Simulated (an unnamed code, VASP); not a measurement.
# BaZrO3: VASP beside the unnamed code, part 2 of 3

Wanted: the spread between two codes on one cell, functional and k mesh. The cell is taken from a series of runs on this material, whose earlier steps may have relaxed, scaled, displaced or heated it; both programs get it as it stands.

VASP 6.6.1 and the unnamed code.

So far: Starting point; VASP: zone-centre phonons, PBE.

## (2) VASP: zone-centre phonons, PBE (continued)

Level of this step: PBE; plane waves and PAW (O, Zr_sv, Ba_sv) (VASP).

OUTCAR, selected parts (step 2):

```text
ion  position               nearest neighbor table
   1  0.000  0.500  0.500-   4 2.04   4 2.04   5 2.89   5 2.89   5 2.89   5 2.89
   2  0.500  0.000  0.500-   4 2.04   4 2.04   5 2.89   5 2.89   5 2.89   5 2.89
   3  0.500  0.500  0.000-   4 2.04   4 2.04   5 2.89   5 2.89   5 2.89   5 2.89
   4  0.500  0.500  0.500-   1 2.04   2 2.04   3 2.04   3 2.04   2 2.04   1 2.04   5 3.53   5 3.53
                             5 3.53   5 3.53   5 3.53   5 3.53   5 3.53   5 3.53
   5  0.000  0.000  0.000-   1 2.89   2 2.89   3 2.89   1 2.89   2 2.89   1 2.89   3 2.89   1 2.89
                             2 2.89   3 2.89   2 2.89   3 2.89   4 3.53   4 3.53   4 3.53   4 3.53

  LATTYP: Found a simple cubic cell.
 ALAT       =     4.0813221682

 Subroutine GETGRP returns: Found 48 space group operations
 (whereof 48 operations were pure point group operations)

The static configuration has the point symmetry O_h .

 Found     35 irreducible k-points:

   k-points           NKPTS =     35   k-points in BZ     NKDIM =     35   number of bands    NBANDS=     26

   dimension x,y,z NGX =    36 NGY =   36 NGZ =   36
   dimension x,y,z NGXF=    72 NGYF=   72 NGZF=   72

   ENCUT  =  600.0 eV  44.10 Ry    6.64 a.u.   8.15  8.15  8.15*2*pi/ulx,y,z

   NELECT =      40.0000    total number of electrons

 k-points in reciprocal lattice and weights: Automatic mesh
   0.00000000  0.00000000  0.00000000       0.002
   0.12500000  0.00000000  0.00000000       0.012
   0.25000000  0.00000000  0.00000000       0.012
   0.37500000  0.00000000  0.00000000       0.012
   0.50000000  0.00000000  0.00000000       0.006
   0.12500000  0.12500000  0.00000000       0.023
   0.25000000  0.12500000  0.00000000       0.047
   0.37500000  0.12500000  0.00000000       0.047
   0.50000000  0.12500000  0.00000000       0.023
[...]
0.50000000  0.50000000  0.37500000       0.012
   0.50000000  0.50000000  0.50000000       0.002

 average (electrostatic) potential at core
       1 -68.7169       2 -68.7169       3 -68.7169       4 -76.9193       5 -32.6375

  Total        8.9841052      8.9841052      8.9841052      0.0000000      0.0000000     -0.0000000
[...]
2     0.00000     6.13455     0.00000
    3    -0.00000    -0.00000     6.13455
 ion    5
    1     2.77798     0.00000    -0.00000
    2     0.00000     2.77798    -0.00000
    3     0.00000     0.00000     2.77798

 Eigenvectors and eigenvalues of the dynamical matrix
 ----------------------------------------------------

   1 f  =   18.504783 THz   116.268980 2PiTHz  617.253118 cm-1    76.529598 meV
             X         Y         Z           dx          dy          dz
      0.000000  2.040661  2.040661    -0.442304    0.161405   -0.000000
      2.040661  0.000000  2.040661     0.086241   -0.827802    0.000000
      2.040661  2.040661  0.000000     0.086241    0.161405   -0.000000
      2.040661  2.040661  2.040661     0.107513    0.201217    0.000000
      0.000000  0.000000  0.000000     0.004353    0.008146    0.000000

   2 f  =   18.504783 THz   116.268980 2PiTHz  617.253118 cm-1    76.529598 meV
             X         Y         Z           dx          dy          dz
      0.000000  2.040661  2.040661    -0.000000   -0.000000    0.183000
      2.040661  0.000000  2.040661     0.000000    0.000000    0.183000
      2.040661  2.040661  0.000000     0.000000   -0.000000   -0.938557
      2.040661  2.040661  2.040661     0.000000   -0.000000    0.228139
      0.000000  0.000000  0.000000    -0.000000    0.000000    0.009236

   3 f  =   18.504783 THz   116.268980 2PiTHz  617.253118 cm-1    76.529598 meV
             X         Y         Z           dx          dy          dz
      0.000000  2.040661  2.040661     0.827802    0.086241    0.000000
      2.040661  0.000000  2.040661    -0.161405   -0.442304   -0.000000
      2.040661  2.040661  0.000000    -0.161405    0.086241   -0.000000
      2.040661  2.040661  2.040661    -0.201217    0.107513    0.000000
      0.000000  0.000000  0.000000    -0.008146    0.004353    0.000000

   4 f  =    5.578940 THz    35.053512 2PiTHz  186.093397 cm-1    23.072630 meV
             X         Y         Z           dx          dy          dz
      0.000000  2.040661  2.040661    -0.003523    0.360681    0.007419
      2.040661  0.000000  2.040661    -0.277218    0.004584    0.007419
      2.040661  2.040661  0.000000    -0.277218    0.360681    0.000094
      2.040661  2.040661  2.040661     0.436858   -0.568385   -0.011692
      0.000000  0.000000  0.000000    -0.163420    0.212621    0.004374

   5 f  =    5.578940 THz    35.053512 2PiTHz  186.093397 cm-1    23.072630 meV
             X         Y         Z           dx          dy          dz
      0.000000  2.040661  2.040661    -0.004585   -0.277256    0.000141
      2.040661  0.000000  2.040661    -0.360727   -0.003524    0.000141
      2.040661  2.040661  0.000000    -0.360727   -0.277256    0.000002
      2.040661  2.040661  2.040661     0.568458    0.436919   -0.000222
      0.000000  0.000000  0.000000    -0.212649   -0.163443    0.000083

   6 f  =    5.578940 THz    35.053512 2PiTHz  186.093397 cm-1    23.072630 meV
             X         Y         Z           dx          dy          dz
      0.000000  2.040661  2.040661     0.000059   -0.005797    0.454907
      2.040661  0.000000  2.040661     0.004633   -0.000074    0.454907
      2.040661  2.040661  0.000000     0.004633   -0.005797    0.005782
      2.040661  2.040661  2.040661    -0.007301    0.009135   -0.716873
      0.000000  0.000000  0.000000     0.002731   -0.003417    0.268167

   7 f  =    5.095717 THz    32.017334 2PiTHz  169.974821 cm-1    21.074182 meV
             X         Y         Z           dx          dy          dz
      0.000000  2.040661  2.040661    -0.000000   -0.646015   -0.127736
      2.040661  0.000000  2.040661     0.257581   -0.000000    0.127736
      2.040661  2.040661  0.000000    -0.257581    0.646015    0.000000
      2.040661  2.040661  2.040661    -0.000000   -0.000000   -0.000000
      0.000000  0.000000  0.000000     0.000000   -0.000000    0.000000

   8 f  =    5.095717 THz    32.017334 2PiTHz  169.974821 cm-1    21.074182 meV
             X         Y         Z           dx          dy          dz
      0.000000  2.040661  2.040661    -0.000000   -0.278993    0.431593
      2.040661  0.000000  2.040661    -0.485686   -0.000000   -0.431593
      2.040661  2.040661  0.000000     0.485686    0.278993    0.000000
      2.040661  2.040661  2.040661    -0.000000   -0.000000    0.000000
      0.000000  0.000000  0.000000     0.000000    0.000000    0.000000

   9 f  =    5.095717 THz    32.017334 2PiTHz  169.974821 cm-1    21.074182 meV
             X         Y         Z           dx          dy          dz
      0.000000  2.040661  2.040661     0.000000   -0.069481   -0.545354
      2.040661  0.000000  2.040661    -0.444704   -0.000000    0.545354
      2.040661  2.040661  0.000000     0.444704    0.069481   -0.000000
      2.040661  2.040661  2.040661    -0.000000   -0.000000    0.000000
      0.000000  0.000000  0.000000     0.000000    0.000000    0.000000

  10 f  =    4.296542 THz    26.995971 2PiTHz  143.317222 cm-1    17.769063 meV
             X         Y         Z           dx          dy          dz
      0.000000  2.040661  2.040661    -0.186651   -0.293325   -0.005168
      2.040661  0.000000  2.040661    -0.338410   -0.161785   -0.005168
      2.040661  2.040661  0.000000    -0.338410   -0.293325   -0.002851
      2.040661  2.040661  2.040661    -0.245090   -0.212438   -0.003743
      0.000000  0.000000  0.000000     0.496969    0.430760    0.007590

  11 f  =    4.296542 THz    26.995971 2PiTHz  143.317222 cm-1    17.769063 meV
             X         Y         Z           dx          dy          dz
      0.000000  2.040661  2.040661    -0.033670    0.078124   -0.436759
      2.040661  0.000000  2.040661    -0.061046    0.043089   -0.436759
      2.040661  2.040661  0.000000    -0.061046    0.078124   -0.240896
      2.040661  2.040661  2.040661    -0.044212    0.056580   -0.316318
      0.000000  0.000000  0.000000     0.089648   -0.114728    0.641398

  12 f  =    4.296542 THz    26.995971 2PiTHz  143.317222 cm-1    17.769063 meV
             X         Y         Z           dx          dy          dz
      0.000000  2.040661  2.040661    -0.158268    0.329310    0.099011
      2.040661  0.000000  2.040661    -0.286949    0.181632    0.099011
      2.040661  2.040661  0.000000    -0.286949    0.329310    0.054610
      2.040661  2.040661  2.040661    -0.207820    0.238499    0.071708
      0.000000  0.000000  0.000000     0.421397   -0.483604   -0.145402

  13 f/i=    0.017562 THz     0.110343 2PiTHz    0.585795 cm-1     0.072629 meV
             X         Y         Z           dx          dy          dz
      0.000000  2.040661  2.040661    -0.145231   -0.193690   -0.001871
      2.040661  0.000000  2.040661    -0.146316   -0.192253   -0.001871
      2.040661  2.040661  0.000000    -0.146316   -0.193690   -0.001858
      2.040661  2.040661  2.040661    -0.345565   -0.457451   -0.004420
      0.000000  0.000000  0.000000    -0.424236   -0.561593   -0.005426

  14 f/i=    0.017562 THz     0.110343 2PiTHz    0.585795 cm-1     0.072629 meV
             X         Y         Z           dx          dy          dz
      0.000000  2.040661  2.040661     0.037847   -0.026502   -0.238268
      2.040661  0.000000  2.040661     0.038130   -0.026305   -0.238268
      2.040661  2.040661  0.000000     0.038130   -0.026502   -0.236499
      2.040661  2.040661  2.040661     0.090054   -0.062591   -0.562733
      0.000000  0.000000  0.000000     0.110556   -0.076841   -0.690843

  15 f/i=    0.017562 THz     0.110343 2PiTHz    0.585795 cm-1     0.072629 meV
             X         Y         Z           dx          dy          dz
      0.000000  2.040661  2.040661     0.188500   -0.143909    0.046398
      2.040661  0.000000  2.040661     0.189909   -0.142840    0.046398
      2.040661  2.040661  0.000000     0.189909   -0.143909    0.046053
      2.040661  2.040661  2.040661     0.448521   -0.339878    0.109581
      0.000000  0.000000  0.000000     0.550630   -0.417254    0.134528

 MACROSCOPIC STATIC DIELECTRIC TENSOR IONIC CONTRIBUTION
 ------------------------------------------------------
          35.320433    -0.000000    -0.000000
          -0.000000    35.320433    -0.000000
          -0.000000    -0.000000    35.320433
 ------------------------------------------------------

 ELASTIC MODULI CONTR FROM IONIC RELAXATION (kBar)
 Direction    XX          YY          ZZ          XY          YZ          ZX
 --------------------------------------------------------------------------------
 XX           0.0000      0.0000      0.0000      0.0000      0.0000      0.0000
 YY           0.0000      0.0000      0.0000      0.0000      0.0000      0.0000
 ZZ           0.0000      0.0000      0.0000      0.0000      0.0000      0.0000
 XY           0.0000      0.0000      0.0000      0.0000      0.0000      0.0000
 YZ           0.0000      0.0000      0.0000      0.0000      0.0000      0.0000
 ZX           0.0000      0.0000      0.0000      0.0000      0.0000      0.0000
 --------------------------------------------------------------------------------

 PIEZOELECTRIC TENSOR IONIC CONTR  for field in x, y, z        (C/m^2)
          XX          YY          ZZ          XY          YZ          ZX
  --------------------------------------------------------------------------------
  x     0.00000     0.00000     0.00000     0.00000     0.00000     0.00000
  y     0.00000     0.00000     0.00000     0.00000     0.00000     0.00000
  z     0.00000     0.00000     0.00000     0.00000     0.00000     0.00000
```

(Part 2 of 3 ends here.)

[Lines on the potential files, build, host, timing and source positions are cut from VASP's logs without a mark.]

[Logs are printed without paths, hosts, clocks, repeated set-up lines and the standing remarks that a program may print on its own settings, such as how far it seeks lower states.]

[Hosts, paths, dates, database ids (printed as entryN), source tags and the programs' standing remarks are cut or masked in the printed files.]

[VASP runs that did not converge can be left out without a line of their own.]
